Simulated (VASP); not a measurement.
# MgO (Fm-3m) in VASP: single point with r2SCAN

Aim: the single point of MgO with r2SCAN.

Program: VASP 6.6.1. These are calculated values, not measurements. Logs are shortened: lines on timing, memory, paths and dates and some standing lists are left out, and cuts for length are marked.

## Step 1: The cell of the first run

The structure is cubic, space group Fm-3m (No. 225). Conventional cell: a = 4.194 Å, b = 4.194 Å, c = 4.194 Å, α = 90.00°, β = 90.00°, γ = 90.00°. Within 2.8 Å of Mg (site symmetry m-3m) lie 6 O at 2.10 Å. O (site symmetry m-3m) has 6 Mg at 2.10 Å within 2.8 Å.

## Step 2: Single point, r2SCAN

Contents of POSCAR:

```
MgO
1.0
    0.0000000000      2.0970013927      2.0970013927
    2.0970013927      0.0000000000      2.0970013927
    2.0970013927      2.0970013927      0.0000000000
Mg O
1 1
Direct
    0.0000000000      0.0000000000      0.0000000000
    0.5000000000      0.5000000000      0.5000000000
```

Contents of INCAR.step1:

```
ALGO = Normal ; EDIFF = 1E-4
ENCUT = 520 ; GGA = PE
ISMEAR = 0 ; LASPH = T
LCHARG = F ; LREAL = F
LUSENCCL = F ; LWAVE = T
NBANDS = 11 ; NELM = 80
PREC = Accurate ; SIGMA = 0.01
```

Contents of INCAR.step2:

```
ALGO = Normal ; EDIFF = 1E-7
ENCUT = 520 ; ISIF = 2
ISMEAR = 0 ; ISTART = 1
LASPH = T ; LCHARG = T
LELF = T ; LMIXTAU = T
LREAL = F ; LUSENCCL = F
LVHAR = T ; LWAVE = F
METAGGA = R2SCAN ; NBANDS = 11
NELM = 80 ; PREC = Accurate
SIGMA = 0.01
```

Contents of KPOINTS:

```
k-points
0
Gamma
  8 8 8
```

Potentials or basis: VASP PAW PBE potentials, release 64 (Mg, O).

Run with:

```
cat potpaw_PBE.64/Mg/POTCAR potpaw_PBE.64/O/POTCAR > POTCAR
cp INCAR.step1 INCAR
mpirun -np 1 vasp_std > vasp.out
cp INCAR.step2 INCAR
mpirun -np 1 vasp_std > vasp.out
```

OUTCAR:

```text
EDIFF = 1E-7
   ENCUT = 520
   ISIF = 2
   ISMEAR = 0
   ISTART = 1
   LASPH = T
   LREAL = F
   METAGGA = R2SCAN
   NELM = 80
   PREC = Accurate

 ion  position               nearest neighbor table
   1  0.000  0.000  0.000-   2 2.10   2 2.10   2 2.10   2 2.10   2 2.10   2 2.10
   2  0.500  0.500  0.500-   1 2.10   1 2.10   1 2.10   1 2.10   1 2.10   1 2.10

  LATTYP: Found a face centered cubic cell.
 ALAT       =     4.1940027854

  Lattice vectors:

 A1 = (   0.0000000000,   2.0970013927,   2.0970013927)
 A2 = (   2.0970013927,   0.0000000000,   2.0970013927)
 A3 = (   2.0970013927,   2.0970013927,   0.0000000000)

Analysis of symmetry for initial positions (statically):
=====================================================================
 Subroutine PRICEL returns:
 Original cell was already a primitive cell.

 Routine SETGRP: Setting up the symmetry group for a
 face centered cubic supercell.

 Subroutine GETGRP returns: Found 48 space group operations
 (whereof 48 operations were pure point group operations)
 out of a pool of 48 trial point group operations.

The static configuration has the point symmetry O_h .

Analysis of symmetry for dynamics (positions and initial velocities):
=====================================================================
 Subroutine PRICEL returns:
 Original cell was already a primitive cell.

 Routine SETGRP: Setting up the symmetry group for a
 face centered cubic supercell.

 Subroutine GETGRP returns: Found 48 space group operations
 (whereof 48 operations were pure point group operations)
 out of a pool of 48 trial point group operations.

The dynamic configuration has the point symmetry O_h .

 Subroutine INISYM returns: Found 48 space group operations
 (whereof 48 operations are pure point group operations),
 and found     1 'primitive' translations

----------------------------------------------------------------------------------------

                                     Primitive cell

  volume of cell :      18.4428

  direct lattice vectors                    reciprocal lattice vectors
     0.000000000  2.097001393  2.097001393    -0.238435702  0.238435702  0.238435702
     2.097001393  0.000000000  2.097001393     0.238435702 -0.238435702  0.238435702
     2.097001393  2.097001393  0.000000000     0.238435702  0.238435702 -0.238435702

  length of vectors
     2.965607810  2.965607810  2.965607810     0.412982751  0.412982751  0.412982751

  position of ions in fractional coordinates (direct lattice)
     0.000000000  0.000000000  0.000000000
     0.500000000  0.500000000  0.500000000

  ion indices of the primitive-cell ions
   primitive index   ion index
                 1           1
                 2           2

----------------------------------------------------------------------------------------

 KPOINTS: k-points

Automatic generation of k-mesh.
 Grid dimensions read from file:
 generate k-points for:    8    8    8

 Generating k-lattice:

  Cartesian coordinates                     Fractional coordinates (reciprocal lattice)
    -0.029804463  0.029804463  0.029804463     0.125000000  0.000000000  0.000000000
     0.029804463 -0.029804463  0.029804463     0.000000000  0.125000000  0.000000000
     0.029804463  0.029804463 -0.029804463     0.000000000  0.000000000  0.125000000

  Length of vectors
     0.051622844  0.051622844  0.051622844

  Shift w.r.t. Gamma in fractional coordinates (k-lattice)
     0.000000000  0.000000000  0.000000000

 Subroutine IBZKPT returns following result:
 ===========================================

 Found     29 irreducible k-points:

 Following reciprocal coordinates:
            Coordinates               Weight
  0.000000  0.000000  0.000000      1.000000
  0.125000  0.000000  0.000000      8.000000
  0.250000  0.000000  0.000000      8.000000
  0.375000  0.000000  0.000000      8.000000
  0.500000  0.000000  0.000000      4.000000
  0.125000  0.125000  0.000000      6.000000
[... 16 lines left out ...]
  0.500000  0.250000  0.125000     48.000000
 -0.375000  0.250000  0.125000     24.000000
 [... further k-points ...]
   k-points           NKPTS =     29   k-points in BZ     NKDIM =     29   number of bands    NBANDS=     11
   number of dos      NEDOS =    301   number of ions     NIONS =      2
   total plane-waves  NPLWV =  13824
   dimension x,y,z NGX =    24 NGY =   24 NGZ =   24
   dimension x,y,z NGXF=    48 NGYF=   48 NGZF=   48
   ions per type =               1   1
   NGX,Y,Z   is equivalent  to a cutoff of  13.45, 13.45, 13.45 a.u.
   NGXF,Y,Z  is equivalent  to a cutoff of  26.91, 26.91, 26.91 a.u.
 SYSTEM =  unknown system
   PREC   = accura    normal or accurate (medium, high low for compatibility)
   ISTART =      1    job   : 0-new  1-cont  2-samecut
   ICHARG =      0    charge: 1-file 2-atom 10-const
   ISPIN  =      1    spin polarized calculation?
   LNONCOLLINEAR =      F non collinear calculations
   LSORBIT =      F    spin-orbit coupling
   LASPH  =      T    aspherical Exc in radial PAW
   ENCUT  =  520.0 eV  38.22 Ry    6.18 a.u.   5.51  5.51  5.51*2*pi/ulx,y,z
   NELM   =     80;   NELMIN=  2; NELMDL=  0     # of ELM steps
   EDIFF  = 0.1E-06   stopping-criterion for ELM
   LREAL  =      F    real-space projection
   EDIFFG = 0.1E-05   stopping-criterion for IOM
   NSW    =      0    number of steps for IOM
   IBRION =     -1    ionic relax: 0-MD 1-quasi-New 2-CG
   NFREE  =      0    steps in history (QN), initial steepest desc. (CG)
   ISIF   =      2    stress and relaxation
   ISYM   =      2    0-nonsym 1-usesym 2-fastsym
   POTIM  = 0.5000    time-step for ionic-motion
   TEBEG  =    0.0;   TEEND  =   0.0 temperature during run
   PSTRESS=    0.0 pullay stress
   NELECT =       8.0000    total number of electrons
   NUPDOWN=      -1.0000    fix difference up-down
   EMIN   =  10.00;   EMAX   =-10.00  energy-range for DOS
   EFERMI =   0.00;   METHOD = LEGACY
   ISMEAR =     0;   SIGMA  =   0.01  broadening in eV -4-tet -1-fermi 0-gaus
   EFERMI_NEDOS =   21; number of points for ismear=-14 and -15
   IALGO  =     38    algorithm
   IMIX   =      4    mixing-type and parameters
     AMIX     =   0.40;   BMIX     =  1.00
     AMIX_MAG =   1.60;   BMIX_MAG =  1.00
  volume/ion in A,a.u.               =       9.22        62.23
  Fermi-wavevector in a.u.,A,eV,Ry     =   1.239261  2.341864 20.895389  1.535768
  Thomas-Fermi vector in A             =   2.373752
   LORBIT       =      0    0 simple, 1 ext, 2 COOP (PROOUT), +10 PAW based schemes
   METAGGA = R2SCAN    functional components
   LHFCALC =     F    Hartree Fock is set to
   AEXX    =    0.0000 exact exchange contribution
   IVDW    =     0    specifies the selected vdW correction
   LEPSILON=     F    determine dielectric tensor
   LRPA    =     F    only Hartree local field effects (RPA)
 non-spin polarized calculation
 Gauss-broadening in eV      SIGMA  =   0.01
  energy-cutoff  :      520.00
  volume of cell :       18.44
 maximum number of plane-waves:       531
 NGX is ok and might be reduce to    24
   NGX = 11   NGY = 11   NGZ = 11

 number of electron       8.0000004 magnetization

 Free energy of the ion-electron system (eV)
  ---------------------------------------------------
  ext. energy  EPLUGINS =         0.00000000
  ---------------------------------------------------
  free energy    TOTEN  =       -16.16134751 eV

  energy without entropy =      -16.16134751  energy(sigma->0) =      -16.16134751

 E-fermi :   2.9689     XC(G=0): -11.6615

 val. band max:        2.8710770037   @ k =   0.0000   0.0000   0.0000
 cond. band min:       8.6065133247   @ k =   0.0000   0.0000   0.0000
 fundamental gap:      5.7354363210
 Fermi energy:         2.9688623125

 k-point     1 :       0.0000    0.0000    0.0000
  band No.  band energies     occupation
      1     -15.3959      2.00000
      2       2.8711      2.00000
      3       2.8711      2.00000
      4       2.8711      2.00000
      5       8.6065      0.00000
      6      19.7805      0.00000
      7      19.7805      0.00000
      8      19.7805      0.00000
      9      23.9629      0.00000
     10      25.7445      0.00000
     11      25.7445      0.00000

 k-point     2 :       0.1250    0.0000    0.0000
  band No.  band energies     occupation
      1     -15.2316      2.00000
      2       1.9388      2.00000
      3       2.7628      2.00000
      4       2.7628      2.00000
      5       9.5071      0.00000
      6      18.1043      0.00000
      7      20.1664      0.00000
      8      20.1664      0.00000
      9      24.8056      0.00000
     10      24.8056      0.00000
     11      26.2392      0.00000

 k-point     3 :       0.2500    0.0000    0.0000
  band No.  band energies     occupation
      1     -14.8069      2.00000
      2       0.2091      2.00000
      3       2.5130      2.00000
      4       2.5130      2.00000
      5      10.9802      0.00000
      6      16.5902      0.00000
      7      20.7289      0.00000
      8      20.7289      0.00000
      9      24.4203      0.00000
     10      24.4203      0.00000
     11      26.5681      0.00000

 k-point     4 :       0.3750    0.0000    0.0000
  band No.  band energies     occupation
      1     -14.3312      2.00000
      2      -1.2346      2.00000
      3       2.2777      2.00000
      4       2.2777      2.00000
      5      11.6791      0.00000
      6      16.5223      0.00000
      7      20.5936      0.00000
      8      20.5936      0.00000
      9      25.7707      0.00000
     10      25.8371      0.00000
     11      25.8371      0.00000

 k-point     5 :       0.5000    0.0000    0.0000
  band No.  band energies     occupation
      1     -14.1155      2.00000
      2      -1.7974      2.00000
      3       2.1840      2.00000
      4       2.1840      2.00000
      5      11.7564      0.00000
      6      16.8313      0.00000
      7      20.4292      0.00000
      8      20.4292      0.00000
      9      25.4490      0.00000
     10      27.0127      0.00000
     11      27.0127      0.00000
[... 211 lines left out ...]
 k-point    21 :       0.5000    0.5000    0.0000
  band No.  band energies     occupation
      1     -13.8609      2.00000
      2      -1.2834      2.00000
      3       1.4786      2.00000
      4       1.4786      2.00000
      5      12.9196      0.00000
      6      14.0772      0.00000
      7      17.3058      0.00000
      8      23.4487      0.00000
      9      23.4487      0.00000
     10      29.7938      0.00000
     11      31.3211      0.00000

 k-point    22 :       0.3750    0.2500    0.1250
  band No.  band energies     occupation
      1     -14.5044      2.00000
      2      -0.1617      2.00000
      3       1.6938      2.00000
      4       2.2310      2.00000
      5      12.4486      0.00000
      6      15.4060      0.00000
      7      19.2728      0.00000
      8      21.8028      0.00000
      9      22.2802      0.00000
     10      26.8338      0.00000
     11      30.4737      0.00000

 k-point    23 :       0.5000    0.2500    0.1250
  band No.  band energies     occupation
      1     -14.1314      2.00000
      2      -0.8745      2.00000
      3       1.1108      2.00000
      4       1.9704      2.00000
      5      13.4472      0.00000
      6      15.6738      0.00000
      7      18.1022      0.00000
      8      21.3986      0.00000
      9      23.9541      0.00000
     10      26.8458      0.00000
     11      30.6622      0.00000

 k-point    24 :      -0.3750    0.2500    0.1250
  band No.  band energies     occupation
      1     -13.9660      2.00000
      2      -1.1768      2.00000
      3       0.9005      2.00000
      4       1.8477      2.00000
      5      13.5916      0.00000
      6      16.3317      0.00000
      7      17.6608      0.00000
      8      21.1383      0.00000
      9      24.8007      0.00000
     10      26.5481      0.00000
     11      30.8029      0.00000

 [... further k-points ...]
[... 5 lines left out ...]
  --------------------------------------------------------------------------------------
  -------------------------------------------------------------------------------------
  Total        0.0122160      0.0122160      0.0122160      0.0000000     -0.0000000      0.0000000
  in kB        1.0612357      1.0612357      1.0612357      0.0000000     -0.0000000      0.0000000
  external PRESSURE =       1.0612357 kB  Pullay stress =       0.0000000 kB

 VOLUME and BASIS-vectors are now :
 -----------------------------------------------------------------------------
  energy-cutoff  :      520.00
  volume of cell :       18.44
      direct lattice vectors                 reciprocal lattice vectors
     0.000000000  2.097001393  2.097001393    -0.238435702  0.238435702  0.238435702
     2.097001393  0.000000000  2.097001393     0.238435702 -0.238435702  0.238435702
     2.097001393  2.097001393  0.000000000     0.238435702  0.238435702 -0.238435702

 POSITION                                       TOTAL-FORCE (eV/Angst)
 -----------------------------------------------------------------------------------
      0.00000      0.00000      0.00000         0.000000      0.000000     -0.000000
      2.09700      2.09700      2.09700         0.000000     -0.000000      0.000000
 -----------------------------------------------------------------------------------
    total drift:                               -0.000000     -0.000000      0.000000

  FREE ENERGIE OF THE ION-ELECTRON SYSTEM (eV)
  ---------------------------------------------------
  free  energy   TOTEN  =       -16.1613475112 eV

  energy  without entropy=      -16.1613475112  energy(sigma->0) =      -16.16134751
```

Wall time 63 s (1 × NVIDIA H100 80GB with 1 thread of AMD EPYC 7R13 (Zen 3), shared host); peak memory 1.2 GiB.

Results:

- Free energy: -16.1613 eV
- Pressure: 0.1 GPa
- Band gap on the k mesh: 5.74 eV

Levels at points of the mesh, in eV from the valence-band top:
```csv
k point,band 1,band 2,band 3,band 4,band 5,band 6,band 7,band 8
"(0.00, 0.00, 0.00)",-18.27,0.00,0.00,0.00,5.74,16.91,16.91,16.91
"(0.50, 0.00, 0.00)",-16.99,-4.67,-0.69,-0.69,8.89,13.96,17.56,17.56
"(0.50, 0.50, 0.00)",-16.73,-4.15,-1.39,-1.39,10.05,11.21,14.43,20.58
```

Caveat: the PAW data sets were made with another functional, which shifts forces and pressure a little.
